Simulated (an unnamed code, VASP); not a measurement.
**InTe in two plane-wave programs**

Aim: how closely do two programs agree when they are given the same cell, functional and k mesh? The cell is taken from a series of VASP runs on this material, whose earlier steps may have relaxed, scaled or displaced it; both programs get it as it stands.

Program: the unnamed code. Level of theory: plane waves, with VASP 6.6.1 beside it; relaxation of cell and atoms at PBEsol, spin-orbit coupling. Results are calculated unless marked as measured.

## (1) Starting point

It takes space group Fm-3m (No. 225, cubic). Conventional cell: a = 6.160 Å, b = 6.160 Å, c = 6.160 Å, α = 90.00°, β = 90.00°, γ = 90.00°. Nearest to Te lie 6 In at 3.08 Å. Nearest to In lie 6 Te at 3.08 Å. Farther neighbours and most contacts between anions are not listed.

Structure file:

```xyz
2
Lattice="0.0000 3.0800 3.0800 3.0800 0.0000 3.0800 3.0800 3.0800 0.0000" Properties=species:S:1:pos:R:3 pbc="T T T"
Te    3.0800    3.0800    3.0800
In    0.0000    0.0000    0.0000
```

## (2) VASP: relaxation of cell and atoms, PBEsol, spin-orbit coupling

The relaxed volume is the usual yardstick between codes: its relative difference is about their pressure difference at one cell divided by the bulk modulus.

Lines of VASP's logs that name or quote its potential files are left out.

Input file INCAR:

```
SYSTEM = InTe
PREC = Accurate
ENCUT = 450
EDIFF = 1E-06
NELM = 100
ISMEAR = 1
SIGMA = 0.1
LREAL = .FALSE.
ALGO = Normal
GGA = PS
LNONCOLLINEAR = .TRUE.
MAGMOM = 0 0 0 0 0 0
NBANDS = 30
GGA_COMPAT = .FALSE.
LASPH = .TRUE.
LSORBIT = .TRUE.
LORBIT = 11
LWAVE = .FALSE.
LCHARG = .FALSE.
KPAR = 2
IBRION = 2
NSW = 50
ISIF = 3
EDIFFG = -0.01
```

Input file POSCAR:

```
InTe
1.0
    0.0000000000      3.0800000000      3.0800000000
    3.0800000000      0.0000000000      3.0800000000
    3.0800000000      3.0800000000      0.0000000000
Te In
1 1
Direct
    0.5000000000      0.5000000000      0.5000000000
    0.0000000000      0.0000000000      0.0000000000
```

Input file KPOINTS:

```
Automatic mesh
0
Gamma
6 6 6
0 0 0
```

PAW data sets: Te and In_d (PBE family, release 64).

Launch:

```sh
$ mpirun -np 2 vasp_ncl
```

Numbers of over 12 decimals in the logs are rounded to 6 here.

The program printed:

```text
[banner, memory and clock lines left out]
running    2 mpi-ranks, on    1 nodes
 distrk:  each k-point on    1 cores,    2 groups
 distr:  one band on    1 cores,    1 groups

 POSCAR found type information on POSCAR TeIn
 POSCAR found :  2 types and       2 ions
|                                                                             |
|               ----> ADVICE to this user running VASP <----                  |
|                                                                             |
|     You enforced a specific xc type in the INCAR file but a different       |
|     [... a line on the potential file left out ...]
|     I HOPE YOU KNOW WHAT YOU ARE DOING!                                     |
|                                                                             |

 LDA part: xc-table for (Slater+PW92), standard interpolation
 POSCAR, INCAR and KPOINTS ok, starting setup
 FFT: planning ... GRIDC
 FFT: planning ... GRID_SOFT
 FFT: planning ... GRID
 WAVECAR not read
 entering main loop
       N       E                     dE             d eps       ncg     rms          rms(c)
DAV:   1     0.152151704387E+03    0.15215E+03   -0.75910E+03   966   0.124E+03
DAV:   2     0.788813059222E+01   -0.14426E+03   -0.13917E+03   974   0.334E+02
DAV:   3    -0.659960018788E+01   -0.14488E+02   -0.14247E+02  1220   0.118E+02
DAV:   4    -0.720637143919E+01   -0.60677E+00   -0.60491E+00  1214   0.240E+01
DAV:   5    -0.723933401600E+01   -0.32963E-01   -0.32959E-01  1406   0.511E+00    0.561E+00
DAV:   6    -0.717246955550E+01    0.66864E-01   -0.11477E-01  1362   0.655E+00    0.346E+00
DAV:   7    -0.716790694402E+01    0.45626E-02   -0.43825E-02  1288   0.222E+00    0.174E+00
DAV:   8    -0.716816964312E+01   -0.26270E-03   -0.27582E-03  1200   0.429E-01    0.451E-01
DAV:   9    -0.716778596721E+01    0.38368E-03   -0.15601E-03  1300   0.681E-01    0.119E-01
DAV:  10    -0.716782674739E+01   -0.40780E-04   -0.21761E-04  1228   0.158E-01    0.374E-02
DAV:  11    -0.716783076170E+01   -0.40143E-05   -0.11184E-05  1324   0.261E-02    0.183E-02
DAV:  12    -0.716783137527E+01   -0.61357E-06   -0.10118E-06   972   0.948E-03
   1 F= -.71678314E+01 E0= -.71660881E+01  d E =-.716783E+01  mag=    -0.0000    -0.0000     0.0000
 curvature:   0.00 expect dE= 0.000E+00 dE for cont linesearch  0.000E+00
 trial: gam= 0.00000 g(F)=  0.619E-60 g(S)=  0.403E-03 ort = 0.000E+00 (trialstep = 0.100E+01)
 search vector abs. value=  0.403E-03
 bond charge predicted
       N       E                     dE             d eps       ncg     rms          rms(c)
DAV:   1    -0.717280628346E+01   -0.49755E-02   -0.12087E-01  1222   0.623E+00    0.423E-01
DAV:   2    -0.716876160944E+01    0.40447E-02   -0.84825E-03  1226   0.188E+00    0.161E-01
DAV:   3    -0.716803742902E+01    0.72418E-03   -0.21502E-03  1352   0.854E-01    0.396E-02
DAV:   4    -0.716801651081E+01    0.20918E-04   -0.10610E-04  1056   0.948E-02    0.261E-02
DAV:   5    -0.716801247477E+01    0.40360E-05   -0.53616E-06  1200   0.201E-02    0.269E-02
DAV:   6    -0.716800905845E+01    0.34163E-05   -0.23079E-06  1186   0.188E-02    0.508E-03
DAV:   7    -0.716800819608E+01    0.86236E-06   -0.95436E-07   790   0.159E-02
   2 F= -.71680082E+01 E0= -.71663247E+01  d E =-.176821E-03  mag=    -0.0000    -0.0000     0.0000
 trial-energy change:   -0.000177  1 .order   -0.000172   -0.000403    0.000058
 step:   0.8806(harm=  0.8746)  dis= 0.00000  next Energy=    -7.168012 (dE=-0.180E-03)
 reached required accuracy - stopping structural energy minimisation
```

Parts of OUTCAR (step 2):

```text
ion  position               nearest neighbor table
   1  0.500  0.500  0.500-   2 3.08   2 3.08   2 3.08   2 3.08   2 3.08   2 3.08
   2  0.000  0.000  0.000-   1 3.08   1 3.08   1 3.08   1 3.08   1 3.08   1 3.08

  LATTYP: Found a face centered cubic cell.
 ALAT       =     6.1600000000

 Subroutine GETGRP returns: Found 48 space group operations
 (whereof 48 operations were pure point group operations)

The static configuration has the point symmetry O_h .

 Found     16 irreducible k-points:

   k-points           NKPTS =     16   k-points in BZ     NKDIM =     16   number of bands    NBANDS=     30

   dimension x,y,z NGX =    30 NGY =   30 NGZ =   30
   dimension x,y,z NGXF=    60 NGYF=   60 NGZF=   60

   ENCUT  =  450.0 eV  33.07 Ry    5.75 a.u.   7.53  7.53  7.53*2*pi/ulx,y,z

   NELECT =      19.0000    total number of electrons

 k-points in reciprocal lattice and weights: Automatic mesh
   0.00000000  0.00000000  0.00000000       0.005
   0.16666667  0.00000000  0.00000000       0.037
   0.33333333  0.00000000  0.00000000       0.037
   0.50000000  0.00000000  0.00000000       0.019
   0.16666667  0.16666667  0.00000000       0.028
   0.33333333  0.16666667  0.00000000       0.111
   0.50000000  0.16666667  0.00000000       0.111
  -0.33333333  0.16666667  0.00000000       0.111
  -0.16666667  0.16666667  0.00000000       0.056
[...]
-0.33333333  0.33333333  0.16666667       0.111
  -0.33333333  0.50000000  0.16666667       0.056

 average (electrostatic) potential at core
       1 -87.6012       2 -94.3516

 E-fermi :   6.6377

 k-point     1 :       0.0000    0.0000    0.0000
  band No.  band energies     occupation
    ...
     16       4.6311      1.00000
     17       5.5013      1.00000
     18       5.5013      1.00000
     19       5.5013      1.00000
     20       5.5013      1.00000
     21      11.6296      0.00000
     22      11.6296      0.00000
     23      12.3091      0.00000
     24      12.3091      0.00000
     25      12.3091      0.00000
    ...

 k-point     2 :       0.1667    0.0000    0.0000
  band No.  band energies     occupation
    ...
     14       2.6073      1.00000
     15       4.9330      1.00000
     16       4.9330      1.00000
     17       5.5312      1.00000
     18       5.5312      1.00000
     19       6.8427     -0.00676
     20       6.8427     -0.00676
     21      10.4061      0.00000
     22      10.4061      0.00000
     23      10.8448      0.00000
    ...

 k-point     3 :       0.3333    0.0000    0.0000
  band No.  band energies     occupation
    ...
     14       0.6979      1.00000
     15       5.0708      1.00000
     16       5.0708      1.00000
     17       5.6432      1.00000
     18       5.6432      1.00000
     19       7.7072     -0.00000
     20       7.7072     -0.00000
     21       9.1143      0.00000
     22       9.1143      0.00000
     23       9.4750      0.00000
    ...

  Total       -0.0106921     -0.0106921     -0.0106921      0.0000000      0.0000000     -0.0000000
  in kB       -0.2915755     -0.2915755     -0.2915755      0.0000000      0.0000000     -0.0000000
  external PRESSURE =      -0.2915755 kB  Pullay stress =       0.0000000 kB

  energy-cutoff  :      450.00
  volume of cell :       58.75
      direct lattice vectors                 reciprocal lattice vectors
     0.000000000  3.085542044  3.085542044    -0.162046082  0.162046082  0.162046082
     3.085542044  0.000000000  3.085542044     0.162046082 -0.162046082  0.162046082
     3.085542044  3.085542044 -0.000000000     0.162046082  0.162046082 -0.162046082

 POSITION                                       TOTAL-FORCE (eV/Angst)
 -----------------------------------------------------------------------------------
      3.08554      3.08554      3.08554         0.000000      0.000000      0.000000
      6.17108      6.17108      6.17108        -0.000000     -0.000000     -0.000000
 -----------------------------------------------------------------------------------
    total drift:                                0.000000      0.000000      0.000000

  FREE ENERGIE OF THE ION-ELECTRON SYSTEM (eV)
  ---------------------------------------------------
  free  energy   TOTEN  =        -7.1680081961 eV

  energy  without entropy=       -7.1629576647  energy(sigma->0) =       -7.16632469

 reached required accuracy - stopping structural energy minimisation

 Spin-Orbit-Coupling matrix elements
 Ion:    1  E_soc:     -0.2166460
 Ion:    2  E_soc:     -0.0661284

 total charge
# of ion       s       p       d       tot
------------------------------------------
    1        1.381   1.956   0.034   3.371
    2        0.960   0.480   9.871  11.310
--------------------------------------------------
tot          2.341   2.435   9.904  14.680

 magnetization (x)
# of ion       s       p       d       tot
------------------------------------------
    1       -0.000   0.000   0.000   0.000
    2        0.000  -0.000   0.000   0.000
--------------------------------------------------
tot         -0.000   0.000   0.000   0.000

 magnetization (y)
# of ion       s       p       d       tot
------------------------------------------
    1       -0.000  -0.000   0.000  -0.000
    2        0.000   0.000   0.000   0.000
--------------------------------------------------
tot         -0.000  -0.000   0.000  -0.000

 magnetization (z)
# of ion       s       p       d       tot
------------------------------------------
    1       -0.000   0.000  -0.000  -0.000
    2       -0.000  -0.000  -0.000  -0.000
--------------------------------------------------
tot         -0.000   0.000  -0.000  -0.000

[... 3 further parts left out ...]
```

CONTCAR:

```
InTe
   1.00000000000000
     0.0000000000000000    3.0855420444171600    3.0855420444171600
     3.0855420444171600    0.0000000000000000    3.0855420444171600
     3.0855420444171600    3.0855420444171600   -0.0000000000000000
  Te              In
     1     1
Direct
     0.5000000000000000    0.5000000000000000    0.5000000000000000
     1.0000000000000000    1.0000000000000000    1.0000000000000000
```

This run has no spin polarisation. Its electron count is odd, so without a moment it is a metal by construction.

(Continued in part 2 of 2.)

[Lines on the potential files, build, host, timing and source positions are cut from VASP's logs without a mark.]

[Logs are printed without paths, hosts, clocks, repeated set-up lines and the standing remarks that a program may print on its own settings, such as how far it seeks lower states.]

[Hosts, paths, dates, database ids (printed as entryN), source tags and the programs' standing remarks are cut or masked in the printed files.]
